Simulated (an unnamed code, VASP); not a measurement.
## MgO (Periclase) in two plane-wave programs

Aim: how closely do two programs agree when they are given the same cell, functional and k mesh? The cell is taken from a series of runs on this material, whose earlier steps may have relaxed, scaled, displaced or heated it; both programs get it as it stands.

Main program and level: unnamed code; plane waves, with VASP 6.6.1 beside it; PBEsol.

## Step 1: The starting structure

It takes space group Fm-3m (No. 225, cubic). Conventional cell: a = 4.256 Å, b = 4.256 Å, c = 4.256 Å, α = 90.00°, β = 90.00°, γ = 90.00°. Mg has 6 O at 2.13 Å nearest. Nearest to O lie 6 Mg at 2.13 Å. Farther neighbours and most contacts between anions are not listed.

Structure file:

```cif
data_structure
_symmetry_space_group_name_H-M 'Fm-3m'
_symmetry_Int_Tables_number 225
_cell_length_a 4.2559
_cell_length_b 4.2559
_cell_length_c 4.2559
_cell_angle_alpha 90.000
_cell_angle_beta 90.000
_cell_angle_gamma 90.000
_cell_volume 77.09
loop_
_atom_site_label
_atom_site_type_symbol
_atom_site_symmetry_multiplicity
_atom_site_Wyckoff_symbol
_atom_site_fract_x
_atom_site_fract_y
_atom_site_fract_z
_atom_site_occupancy
Mg1 Mg 4 a 0.00000 0.00000 0.00000 1
O1 O 4 b 0.50000 0.00000 0.00000 1
```

## Step 2: VASP: zone-centre phonons, PBEsol

Second derivatives magnify differences that forces hide, and they need a tight electronic threshold.

Lines of VASP's logs that name or quote its potential files are left out.

Input file INCAR:

```
SYSTEM = MgO
PREC = Accurate
ENCUT = 600
EDIFF = 1E-08
NELM = 120
ISMEAR = 0
SIGMA = 0.01
LREAL = .FALSE.
ALGO = Normal
GGA = PS
NBANDS = 10
LORBIT = 11
LWAVE = .FALSE.
LCHARG = .FALSE.
ISIF = 2
IBRION = 8
LEPSILON = .TRUE.
LASPH = .TRUE.
GGA_COMPAT = .FALSE.
EFERMI = MIDGAP
KPAR = 2
```

Input file POSCAR:

```
MgO
1.0
    0.0000000000      2.1279695140      2.1279695140
    2.1279695140      0.0000000000      2.1279695140
    2.1279695140      2.1279695140      0.0000000000
Mg O
1 1
Direct
    0.0000000000      0.0000000000      0.0000000000
    0.5000000000      0.5000000000      0.5000000000
```

Input file KPOINTS:

```
Automatic mesh
0
Gamma
12 12 12
0 0 0
```

Potentials, in the order of the species: Mg and O (PBE family, release 64).

Run with:

```sh
> mpirun -np 2 vasp_std
```

Numbers of over 12 decimals in the logs are rounded to 6 here.

Log:

```text
[banner, memory and clock lines left out]
running    2 mpi-ranks, on    1 nodes
 distrk:  each k-point on    1 cores,    2 groups
 distr:  one band on    1 cores,    1 groups

 POSCAR found type information on POSCAR MgO
 POSCAR found :  2 types and       2 ions
|                                                                             |
|               ----> ADVICE to this user running VASP <----                  |
|                                                                             |
|     You enforced a specific xc type in the INCAR file but a different       |
|     [... a line on the potential file left out ...]
|     I HOPE YOU KNOW WHAT YOU ARE DOING!                                     |
|                                                                             |

 LDA part: xc-table for (Slater+PW92), standard interpolation
 POSCAR, INCAR and KPOINTS ok, starting setup
 FFT: planning ... GRIDC
 FFT: planning ... GRID_SOFT
 FFT: planning ... GRID
 WAVECAR not read
 entering main loop
       N       E                     dE             d eps       ncg     rms          rms(c)
DAV:   1     0.166640327878E+02    0.16664E+02   -0.49375E+03  1632   0.792E+02
DAV:   2    -0.131565877303E+02   -0.29821E+02   -0.28718E+02  1684   0.147E+02
DAV:   3    -0.138834627119E+02   -0.72687E+00   -0.72625E+00  1674   0.210E+01
DAV:   4    -0.138851785760E+02   -0.17159E-02   -0.17158E-02  1636   0.116E+00
DAV:   5    -0.138851839531E+02   -0.53772E-05   -0.53772E-05  1604   0.651E-02    0.663E+00
DAV:   6    -0.125459824324E+02    0.13392E+01   -0.80763E+00  1476   0.166E+01    0.226E+00
DAV:   7    -0.125202091905E+02    0.25773E-01   -0.57278E-02  1548   0.229E+00    0.130E+00
DAV:   8    -0.125065612175E+02    0.13648E-01   -0.25365E-02  1468   0.197E+00    0.213E-01
DAV:   9    -0.125063204553E+02    0.24076E-03   -0.29643E-04  1660   0.132E-01    0.140E-01
DAV:  10    -0.125062261563E+02    0.94299E-04   -0.45847E-04  1530   0.175E-01    0.585E-03
DAV:  11    -0.125062252891E+02    0.86724E-06   -0.37751E-06  1544   0.153E-02    0.326E-03
DAV:  12    -0.125062250865E+02    0.20263E-06   -0.95554E-08  1594   0.358E-03    0.571E-04
DAV:  13    -0.125062250517E+02    0.34725E-07   -0.22991E-08  1150   0.112E-03    0.483E-05
DAV:  14    -0.125062250514E+02    0.37119E-09   -0.30471E-10   784   0.169E-04
   1 F= -.12506225E+02 E0= -.12506225E+02  d E =0.000000E+00
 Linear response reoptimize wavefunctions to high precision
DAV:   1    -0.125062250507E+02    0.63193E-09   -0.11791E-10   872   0.665E-05
DAV:   2    -0.125062250507E+02    0.21714E-10   -0.37816E-12   772   0.191E-05
 Linear response G [H, r] |phi>, progress :
  Direction:   1
       N       E                     dE             d eps       ncg     rms
RMM:   1    -0.320365995392E+02   -0.32037E+02    0.12892E+01  3213   0.504E+01
RMM:   2    -0.303917942395E+02    0.16448E+01   -0.66436E-01  2295   0.677E+00
RMM:   3    -0.303949205964E+02   -0.31264E-02   -0.49668E-03  2411   0.439E-01
RMM:   4    -0.303949801810E+02   -0.59585E-04   -0.43285E-05  2582   0.347E-02
RMM:   5    -0.303949804962E+02   -0.31516E-06   -0.33192E-07  2627   0.289E-03
RMM:   6    -0.303949804997E+02   -0.35781E-08   -0.78629E-08  2463   0.286E-04
 Linear response G [H, r] |phi>, progress :
  Direction:   2
       N       E                     dE             d eps       ncg     rms
RMM:   1    -0.305618137205E+02   -0.30562E+02    0.15793E+01  3175   0.499E+01
RMM:   2    -0.302352091956E+02    0.32660E+00   -0.71737E-01  2302   0.707E+00
RMM:   3    -0.302388426766E+02   -0.36335E-02   -0.53751E-03  2407   0.459E-01
RMM:   4    -0.302389053964E+02   -0.62720E-04   -0.46173E-05  2574   0.361E-02
RMM:   5    -0.302389057270E+02   -0.33066E-06   -0.20974E-07  2617   0.307E-03
RMM:   6    -0.302389057306E+02   -0.35452E-08    0.57548E-08  2470   0.304E-04
 Linear response G [H, r] |phi>, progress :
  Direction:   3
       N       E                     dE             d eps       ncg     rms
RMM:   1    -0.272234101514E+02   -0.27223E+02    0.57826E+01  3068   0.492E+01
RMM:   2    -0.257234354656E+02    0.15000E+01   -0.49669E-01  2264   0.574E+00
RMM:   3    -0.257249971568E+02   -0.15617E-02   -0.27057E-03  2359   0.340E-01
RMM:   4    -0.257250306974E+02   -0.33541E-04   -0.42540E-05  2470   0.305E-02
RMM:   5    -0.257250311128E+02   -0.41539E-06   -0.25336E-07  2504   0.267E-03
RMM:   6    -0.257250311208E+02   -0.79755E-08   -0.31062E-09  2247   0.261E-04
 Linear response to external field (no local field effect), progress :
  Direction:   1
       N       E                     dE             d eps       ncg     rms          rms(c)
RMM:   1    -0.138094834573E+00   -0.13809E+00   -0.44362E-01  3216   0.181E+00
RMM:   2    -0.138849267598E+00   -0.75443E-03   -0.10396E-03  2273   0.224E-01
RMM:   3    -0.138853507675E+00   -0.42401E-05   -0.32072E-06  2357   0.127E-02
RMM:   4    -0.138853526157E+00   -0.18482E-07   -0.17601E-08  2369   0.964E-04
RMM:   5    -0.138853526265E+00   -0.10708E-09   -0.12692E-10  1926   0.829E-05
 change of polarisation eV/A/(eV/A) component  1 :     0.278     0.090     0.026
 dielectric tensor                  component  1 :     3.608     0.845     0.244
 Linear response to external field (no local field effect), progress :
  Direction:   2
[...]
dielectric tensor                  component  2 :     0.845     3.654    -0.412
 Linear response to external field (no local field effect), progress :
  Direction:   3
       N       E                     dE             d eps       ncg     rms          rms(c)
RMM:   1    -0.857502505335E-01   -0.85750E-01   -0.23090E-01  3107   0.140E+00
RMM:   2    -0.864806035287E-01   -0.73035E-03   -0.63375E-04  2263   0.167E-01
RMM:   3    -0.864829179046E-01   -0.23144E-05   -0.21226E-06  2316   0.965E-03
RMM:   4    -0.864829308873E-01   -0.12983E-07   -0.11707E-08  2261   0.753E-04
RMM:   5    -0.864829310091E-01   -0.12178E-09   -0.16149E-11  1755   0.672E-05
 change of polarisation eV/A/(eV/A) component  3 :     0.026    -0.044     0.173
 dielectric tensor                  component  3 :     0.244    -0.412     2.624
 Linear response to external field, progress :
  Direction:   1
       N       E                     dE             d eps       ncg     rms          rms(c)
RMM:   1    -0.121519923001E+00   -0.12152E+00   -0.37973E-01  7106   0.167E+00
RMM:   2    -0.122213602269E+00   -0.69368E-03   -0.93083E-04  5100   0.205E-01    0.548E-01
RMM:   3    -0.120596912637E+00    0.16167E-02   -0.11206E-03  5085   0.268E-01    0.329E-01
RMM:   4    -0.127428486018E+00   -0.68316E-02   -0.20831E-03  5059   0.385E-01    0.297E-02
RMM:   5    -0.128030863282E+00   -0.60238E-03   -0.24214E-05  5323   0.451E-02    0.592E-03
RMM:   6    -0.128127265295E+00   -0.96402E-04   -0.24596E-07  5419   0.467E-03    0.245E-03
RMM:   7    -0.128148593704E+00   -0.21328E-04   -0.70026E-08  5381   0.226E-03    0.136E-04
RMM:   8    -0.128149643911E+00   -0.10502E-05   -0.77898E-10  5147   0.223E-04    0.545E-05
RMM:   9    -0.128149822014E+00   -0.17810E-06   -0.76230E-11  4439   0.791E-05    0.785E-06
 change of polarisation eV/A/(eV/A) component  1 :     0.235     0.049     0.018
 dielectric tensor                  component  1 :     3.207     0.462     0.167
 Linear response to external field, progress :
  Direction:   2
       N       E                     dE             d eps       ncg     rms          rms(c)
RMM:   1    -0.121453497133E+00   -0.12145E+00   -0.37907E-01  7120   0.167E+00
RMM:   2    -0.122213620219E+00   -0.76012E-03   -0.93614E-04  5102   0.207E-01    0.548E-01
RMM:   3    -0.120596356756E+00    0.16173E-02   -0.11200E-03  5084   0.269E-01    0.329E-01
RMM:   4    -0.127428585414E+00   -0.68322E-02   -0.20828E-03  5062   0.385E-01    0.297E-02
RMM:   5    -0.128030927603E+00   -0.60234E-03   -0.24171E-05  5319   0.451E-02    0.591E-03
RMM:   6    -0.128127424786E+00   -0.96497E-04   -0.24555E-07  5418   0.467E-03    0.245E-03
RMM:   7    -0.128148588413E+00   -0.21164E-04   -0.69774E-08  5386   0.225E-03    0.138E-04
RMM:   8    -0.128149690886E+00   -0.11025E-05   -0.81869E-10  5208   0.229E-04    0.555E-05
RMM:   9    -0.128149822430E+00   -0.13154E-06   -0.49454E-11  4432   0.795E-05    0.729E-06
 change of polarisation eV/A/(eV/A) component  2 :     0.038     0.235    -0.004
 dielectric tensor                  component  2 :     0.354     3.207    -0.035
 Linear response to external field, progress :
  Direction:   3
       N       E                     dE             d eps       ncg     rms          rms(c)
RMM:   1    -0.121451120091E+00   -0.12145E+00   -0.37904E-01  7103   0.167E+00
RMM:   2    -0.122213600899E+00   -0.76248E-03   -0.93798E-04  5097   0.207E-01    0.548E-01
RMM:   3    -0.120596278662E+00    0.16173E-02   -0.11212E-03  5084   0.269E-01    0.329E-01
RMM:   4    -0.127428745690E+00   -0.68325E-02   -0.20854E-03  5056   0.385E-01    0.297E-02
RMM:   5    -0.128031031442E+00   -0.60229E-03   -0.24218E-05  5326   0.451E-02    0.591E-03
RMM:   6    -0.128127401993E+00   -0.96371E-04   -0.24563E-07  5414   0.467E-03    0.245E-03
RMM:   7    -0.128148597271E+00   -0.21195E-04   -0.69849E-08  5385   0.225E-03    0.138E-04
RMM:   8    -0.128149695068E+00   -0.10978E-05   -0.84980E-10  5196   0.230E-04    0.555E-05
RMM:   9    -0.128149825168E+00   -0.13010E-06   -0.10539E-10  4426   0.795E-05    0.728E-06
 change of polarisation eV/A/(eV/A) component  3 :     0.005     0.026     0.235
 dielectric tensor                  component  3 :     0.044     0.248     3.207
 Linear response DOF=           2
 Linear response progress:
  Degree of freedom:   1/  2
       N       E                     dE             d eps       ncg     rms          rms(c)
RMM:   1    -0.189780398874E-02   -0.18978E-02   -0.15378E-04  6688   0.508E-01
RMM:   2    -0.184467265315E-02    0.53131E-04   -0.16215E-04  4954   0.853E-02    0.322E-02
RMM:   3    -0.182385739179E-02    0.20815E-04   -0.14378E-05  5196   0.269E-02    0.170E-02
RMM:   4    -0.182604888485E-02   -0.21915E-05   -0.12788E-05  5183   0.252E-02    0.322E-03
RMM:   5    -0.182722764446E-02   -0.11788E-05   -0.22277E-07  5220   0.386E-03    0.356E-04
RMM:   6    -0.182733808644E-02   -0.11044E-06   -0.18675E-09  5267   0.367E-04    0.154E-04
RMM:   7    -0.182732101750E-02    0.17069E-07   -0.56692E-10  5323   0.223E-04    0.203E-05
RMM:   8    -0.182734888254E-02   -0.27865E-07   -0.32056E-12  5386   0.142E-05    0.347E-06
RMM:   9    -0.182734917531E-02   -0.29277E-09    0.39892E-14  4834   0.374E-06    0.566E-07
 first order change of Fermi-energy   0.57563E-04
 force on displaced ion       1 direction 1 :  -4.641   0.000   0.000
 Born effective charge ion    1 direction 1 :   1.979   0.000   0.000
 Linear response progress:
  Degree of freedom:   2/  2
       N       E                     dE             d eps       ncg     rms          rms(c)
RMM:   1    -0.354112072510E+00   -0.35411E+00    0.38731E-01  5880   0.426E+00
RMM:   2    -0.354526359331E+00   -0.41429E-03   -0.17027E-03  5153   0.337E-01    0.123E-01
RMM:   3    -0.355923235917E+00   -0.13969E-02   -0.30055E-04  4956   0.128E-01    0.680E-02
RMM:   4    -0.358010150923E+00   -0.20869E-02   -0.31703E-04  4675   0.136E-01    0.182E-02
RMM:   5    -0.358011394025E+00   -0.12431E-05   -0.45731E-06  5329   0.217E-02    0.161E-03
RMM:   6    -0.358005044463E+00    0.63496E-05   -0.50430E-08  5674   0.192E-03    0.927E-04
RMM:   7    -0.357996498774E+00    0.85457E-05   -0.70454E-09  5498   0.849E-04    0.799E-05
RMM:   8    -0.357996489496E+00    0.92775E-08   -0.54390E-11  5475   0.595E-05    0.279E-05
 first order change of Fermi-energy   0.14179E-02
 force on displaced ion       2 direction 1 :  -4.657   0.000   0.000
 Born effective charge ion    2 direction 1 :  -1.979   0.000   0.000
 Born effective charges drift removed
 Linear response finished
```

Hardware: 2 MPI ranks of Intel Xeon Platinum 8375C at 2.90GHz (Ice Lake), shared host.

From OUTCAR (step 2):

```text
ion  position               nearest neighbor table
   1  0.000  0.000  0.000-   2 2.13   2 2.13   2 2.13   2 2.13   2 2.13   2 2.13
   2  0.500  0.500  0.500-   1 2.13   1 2.13   1 2.13   1 2.13   1 2.13   1 2.13

  LATTYP: Found a face centered cubic cell.
 ALAT       =     4.2559390280

 Subroutine GETGRP returns: Found 48 space group operations
 (whereof 48 operations were pure point group operations)

The static configuration has the point symmetry O_h .

 Found     72 irreducible k-points:

   k-points           NKPTS =     72   k-points in BZ     NKDIM =     72   number of bands    NBANDS=     10

   dimension x,y,z NGX =    24 NGY =   24 NGZ =   24
   dimension x,y,z NGXF=    48 NGYF=   48 NGZF=   48

   ENCUT  =  600.0 eV  44.10 Ry    6.64 a.u.   6.01  6.01  6.01*2*pi/ulx,y,z

   NELECT =       8.0000    total number of electrons

 k-points in reciprocal lattice and weights: Automatic mesh
   0.00000000  0.00000000  0.00000000       0.001
   0.08333333  0.00000000  0.00000000       0.005
   0.16666667  0.00000000  0.00000000       0.005
   0.25000000  0.00000000  0.00000000       0.005
   0.33333333  0.00000000  0.00000000       0.005
   0.41666667  0.00000000  0.00000000       0.005
   0.50000000  0.00000000  0.00000000       0.002
   0.08333333  0.08333333  0.00000000       0.003
   0.16666667  0.08333333  0.00000000       0.014
[...]
-0.33333333  0.50000000  0.16666667       0.007
  -0.25000000  0.50000000  0.25000000       0.003

 average (electrostatic) potential at core
       1 -35.0133       2 -69.7966

  Total       -0.6164134     -0.6164134     -0.6164134      0.0000000      0.0000000      0.0000000
  in kB      -51.2455837    -51.2455837    -51.2455837      0.0000000      0.0000000      0.0000000
  external PRESSURE =     -51.2455837 kB  Pullay stress =       0.0000000 kB

  energy-cutoff  :      600.00
  volume of cell :       19.27
      direct lattice vectors                 reciprocal lattice vectors
     0.000000000  2.127969514  2.127969514    -0.234965772  0.234965772  0.234965772
     2.127969514  0.000000000  2.127969514     0.234965772 -0.234965772  0.234965772
     2.127969514  2.127969514  0.000000000     0.234965772  0.234965772 -0.234965772

 POSITION                                       TOTAL-FORCE (eV/Angst)
 -----------------------------------------------------------------------------------
      0.00000      0.00000      0.00000         0.000000      0.000000      0.000000
      2.12797      2.12797      2.12797        -0.000000     -0.000000     -0.000000
 -----------------------------------------------------------------------------------
    total drift:                               -0.000000     -0.000000      0.000000

 MACROSCOPIC STATIC DIELECTRIC TENSOR (including local field effects in DFT)
 ------------------------------------------------------
           3.207330     0.000000    -0.000000
          -0.000000     3.207330    -0.000000
           0.000000     0.000000     3.207330
 ------------------------------------------------------

 PIEZOELECTRIC TENSOR (including local field effects)  for field in x, y, z        (C/m^2)
          XX          YY          ZZ          XY          YZ          ZX
  --------------------------------------------------------------------------------
  x     0.00000     0.00000     0.00000     0.00000     0.00000     0.00000
  y     0.00000     0.00000     0.00000     0.00000     0.00000     0.00000
  z     0.00000     0.00000     0.00000     0.00000     0.00000     0.00000

 BORN EFFECTIVE CHARGES (including local field effects) (in |e|, cummulative output)
 ---------------------------------------------------------------------------------
 ion    1
    1     1.97892     0.00000     0.00000
    2     0.00000     1.97892     0.00000
    3     0.00000     0.00000     1.97892
 ion    2
    1    -1.97892     0.00000     0.00000
    2     0.00000    -1.97892     0.00000
    3     0.00000     0.00000    -1.97892

 Eigenvectors and eigenvalues of the dynamical matrix
 ----------------------------------------------------

   1 f  =   10.853298 THz    68.193280 2PiTHz  362.027042 cm-1    44.885612 meV
             X         Y         Z           dx          dy          dz
      0.000000  0.000000  0.000000    -0.629403    0.000000   -0.000000
      2.127970  2.127970  2.127970     0.777079    0.000000   -0.000000

   2 f  =   10.853298 THz    68.193280 2PiTHz  362.027042 cm-1    44.885612 meV
             X         Y         Z           dx          dy          dz
      0.000000  0.000000  0.000000     0.000000   -0.512863   -0.364857
      2.127970  2.127970  2.127970     0.000000    0.633194    0.450462

   3 f  =   10.853298 THz    68.193280 2PiTHz  362.027042 cm-1    44.885612 meV
             X         Y         Z           dx          dy          dz
      0.000000  0.000000  0.000000     0.000000    0.364857   -0.512863
      2.127970  2.127970  2.127970     0.000000   -0.450462    0.633194

   4 f/i=    0.009147 THz     0.057470 2PiTHz    0.305098 cm-1     0.037827 meV
             X         Y         Z           dx          dy          dz
      0.000000  0.000000  0.000000     0.000000    0.101730    0.770391
      2.127970  2.127970  2.127970     0.000000    0.082397    0.623987

   5 f/i=    0.009147 THz     0.057470 2PiTHz    0.305098 cm-1     0.037827 meV
             X         Y         Z           dx          dy          dz
      0.000000  0.000000  0.000000    -0.757363   -0.172436    0.022770
      2.127970  2.127970  2.127970    -0.613434   -0.139667    0.018443

   6 f/i=    0.009147 THz     0.057470 2PiTHz    0.305098 cm-1     0.037827 meV
             X         Y         Z           dx          dy          dz
      0.000000  0.000000  0.000000    -0.173933    0.750845   -0.099149
      2.127970  2.127970  2.127970    -0.140879    0.608155   -0.080307

 MACROSCOPIC STATIC DIELECTRIC TENSOR IONIC CONTRIBUTION
 ------------------------------------------------------
           7.909893     0.000000     0.000000
           0.000000     7.909893    -0.000000
          -0.000000    -0.000000     7.909893
 ------------------------------------------------------

 ELASTIC MODULI CONTR FROM IONIC RELAXATION (kBar)
 Direction    XX          YY          ZZ          XY          YZ          ZX
 --------------------------------------------------------------------------------
 XX           0.0000      0.0000      0.0000      0.0000      0.0000      0.0000
 YY           0.0000      0.0000      0.0000      0.0000      0.0000      0.0000
 ZZ           0.0000      0.0000      0.0000      0.0000      0.0000      0.0000
 XY           0.0000      0.0000      0.0000      0.0000      0.0000      0.0000
 YZ           0.0000      0.0000      0.0000      0.0000      0.0000      0.0000
 ZX           0.0000      0.0000      0.0000      0.0000      0.0000      0.0000
 --------------------------------------------------------------------------------

 PIEZOELECTRIC TENSOR IONIC CONTR  for field in x, y, z        (C/m^2)
          XX          YY          ZZ          XY          YZ          ZX
  --------------------------------------------------------------------------------
  x     0.00000     0.00000     0.00000     0.00000     0.00000     0.00000
  y     0.00000     0.00000     0.00000     0.00000     0.00000     0.00000
  z     0.00000     0.00000     0.00000     0.00000     0.00000     0.00000
```

(Part 1 of 2 ends here.)

[Lines on the potential files, build, host, timing and source positions are cut from VASP's logs without a mark.]

[Logs are printed without paths, hosts, clocks, repeated set-up lines and the standing remarks that a program may print on its own settings, such as how far it seeks lower states.]

[Hosts, paths, dates, database ids (printed as entryN), source tags and the programs' standing remarks are cut or masked in the printed files.]

[VASP runs that did not converge can be left out without a line of their own.]
